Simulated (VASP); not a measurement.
# LiCl: convergence, density of states

LiCl, Fm-3m (no. 225), 2 atoms in the cell. PBE; PAW potentials Cl, Li_sv (PBE set). VASP 6.6.1.

Wanted: density of states by 0.5 eV bins within 4 %; centre of the states within 12 eV below the valence top within 0.01 eV.

What the run is for: density of states; Accuracy asked: tight; k mesh of the density: 8 × 8 × 8.

POSCAR:
```
LiCl
1.0
    0.0000000000      2.5647700000      2.5647700000
    2.5647700000      0.0000000000      2.5647700000
    2.5647700000      2.5647700000      0.0000000000
Cl Li
1 1
Direct
    0.5000000000      0.5000000000      0.5000000000
    0.0000000000      0.0000000000      0.0000000000
```

The series start from Plane-wave cutoff (eV): 580; k-point mesh: 12 × 12 × 12; Energy points (NEDOS): 2001; Occupations for the DOS: ISMEAR=-5; Electronic threshold (eV): 1e-6; Precision mode (PREC): Accurate. Each series keeps the choices made before it, and each single choice may use up half of a tolerance.

## Plane-wave cutoff (eV)

| Plane-wave cutoff (eV) | Density of states by 0.5 eV bins, largest deviation against the largest value | Centre of the states within 12 eV below the valence top (eV) | Time (s) |
|---|---|---|---|
| 400 | 1.6 % | -1.275 | 9.4 |
| 500 | 0.23 % | -1.279 | 15 |
| 580 | 0.25 % | -1.279 | 12 |
| 650 | 0.21 % | -1.279 | 18 |
| 800 (reference) | 0 % | -1.278 | 29 |

## k-point mesh

| k-point mesh | Density of states by 0.5 eV bins, largest deviation against the largest value | Centre of the states within 12 eV below the valence top (eV) | Time (s) |
|---|---|---|---|
| 5 × 5 × 5 | 16 % | -1.273 | 5.4 |
| 7 × 7 × 7 | 8.8 % | -1.273 | 6.0 |
| 8 × 8 × 8 | 5.9 % | -1.272 | 6.5 |
| 10 × 10 × 10 | 3.9 % | -1.273 | 7.5 |
| 12 × 12 × 12 | 2.6 % | -1.275 | 9.4 |
| 15 × 15 × 15 | 1.3 % | -1.276 | 11 |
| 18 × 18 × 18 | 0.81 % | -1.275 | 15 |
| 22 × 22 × 22 | 0.74 % | -1.275 | 20 |
| 27 × 27 × 27 (reference) | 0 % | -1.276 | 36 |

## Energy points (NEDOS)

| Energy points (NEDOS) | Density of states by 0.5 eV bins, largest deviation against the largest value | Centre of the states within 12 eV below the valence top (eV) | Time (s) |
|---|---|---|---|
| 301 | 2.1 % | -1.281 | 12 |
| 501 | 1.6 % | -1.278 | 12 |
| 1001 | 0.65 % | -1.276 | 12 |
| 2001 | 0.2 % | -1.276 | 11 |
| 4001 (reference) | 0 % | -1.275 | 12 |

## Occupations for the DOS

| Occupations for the DOS | Density of states by 0.5 eV bins, largest deviation against the largest value | Centre of the states within 12 eV below the valence top (eV) | Time (s) |
|---|---|---|---|
| ISMEAR=-5 | 0 % | -1.278 | 12 |
| ISMEAR=-4 | 0 % | -1.278 | 12 |
| ISMEAR=0 SIGMA=0.05 | 3.5 % | – | 13 |
| ISMEAR=0 SIGMA=0.1 | 3.4 % | – | 13 |
| ISMEAR=-15 SIGMA=0.025 | 0 % | -1.278 | 13 |

## Electronic threshold (eV)

| Electronic threshold (eV) | Density of states by 0.5 eV bins, largest deviation against the largest value | Centre of the states within 12 eV below the valence top (eV) | Time (s) |
|---|---|---|---|
| 0.001 | 1.2 % | -1.273 | 9.6 |
| 0.0001 | 1.2 % | -1.273 | 9.5 |
| 1e-5 | 0.0063 % | -1.278 | 9.5 |
| 1e-6 (reference) | 0 % | -1.278 | 12 |

## Precision mode (PREC)

| Precision mode (PREC) | Density of states by 0.5 eV bins, largest deviation against the largest value | Centre of the states within 12 eV below the valence top (eV) | Time (s) |
|---|---|---|---|
| Normal | 0.57 % | -1.273 | 5.3 |
| Accurate (reference) | 0 % | -1.273 | 9.6 |

## Question

The rows run from the loosest to the tightest. For each series: choose the loosest value from which every tighter one stays within half of the tolerance; for a choice without an order, such as the algorithm, keep the first row unless others stay within half of the tolerance and are at least 30 % faster, and then take the fastest.

## Answer

- Plane-wave cutoff (eV): 400
- k-point mesh: 15 × 15 × 15
- Energy points (NEDOS): 501
- Occupations for the DOS: ISMEAR=-5
- Electronic threshold (eV): 0.001
- Precision mode (PREC): Normal

## All choices together

| Input | Density of states by 0.5 eV bins, largest deviation against the largest value | Centre of the states within 12 eV below the valence top (eV) | Time (s) |
|---|---|---|---|
| defaults for smearing, thresholds and mesh (naive) | 22 % | -1.252 | 7.2 |
| chosen settings | 2.1 % | -1.273 | 5.3 |
| reference settings throughout | 0 % | -1.279 | 127 |

The tolerance is met.

## The input

INCAR.step1:
```
  ALGO = Normal
  EDIFF = 0.001
  EFERMI = MIDGAP
  ENCUT = 400
  GGA = PE
  GGA_COMPAT = False
  ISMEAR = 0
  KPAR = 2
  LASPH = True
  LCHARG = True
  LREAL = False
  LWAVE = False
  NBANDS = 21
  NELM = 120
  PREC = Normal
  SIGMA = 0.03
```

INCAR.step2, as INCAR.step1 but for:
```
- ISMEAR = 0
- LCHARG = True
- SIGMA = 0.03
+ EMAX = 11.8126
+ EMIN = -13.1874
+ ICHARG = 11
+ ISMEAR = -5
+ LCHARG = False
+ LORBIT = 11
+ NEDOS = 501
```

KPOINTS.step1:
```
k-points
0
Gamma
  8 8 8
```

KPOINTS.step2:
```
Automatic mesh
0
Gamma
  15 15 15
  0 0 0
```

Commands (each step's output is kept before the next begins):
```
cat potpaw_PBE.64/Cl/POTCAR potpaw_PBE.64/Li_sv/POTCAR > POTCAR
cp INCAR.step1 INCAR
cp KPOINTS.step1 KPOINTS
mpirun -np 2 vasp_std > vasp.out
cp INCAR.step2 INCAR
cp KPOINTS.step2 KPOINTS
mpirun -np 2 vasp_std > vasp.out
```

The chosen input took VASP 6.6.1 5.3 s on 2 cores (AMD EPYC 9R45 (Zen 5)), a shared host.

## An input that fails: broadening that wipes out the structure

It runs to its end, but against the starting run it is off by 19 % in the density of states by 0.5 ev bins, 0.139 eV in the centre of the states within 12 ev below the valence top.

Changed tags against the starting input:
```
(step 2)
- ISMEAR = -5
- NELM = 120
+ ISMEAR = 0
+ NELM = 89
+ SIGMA = 0.5
```
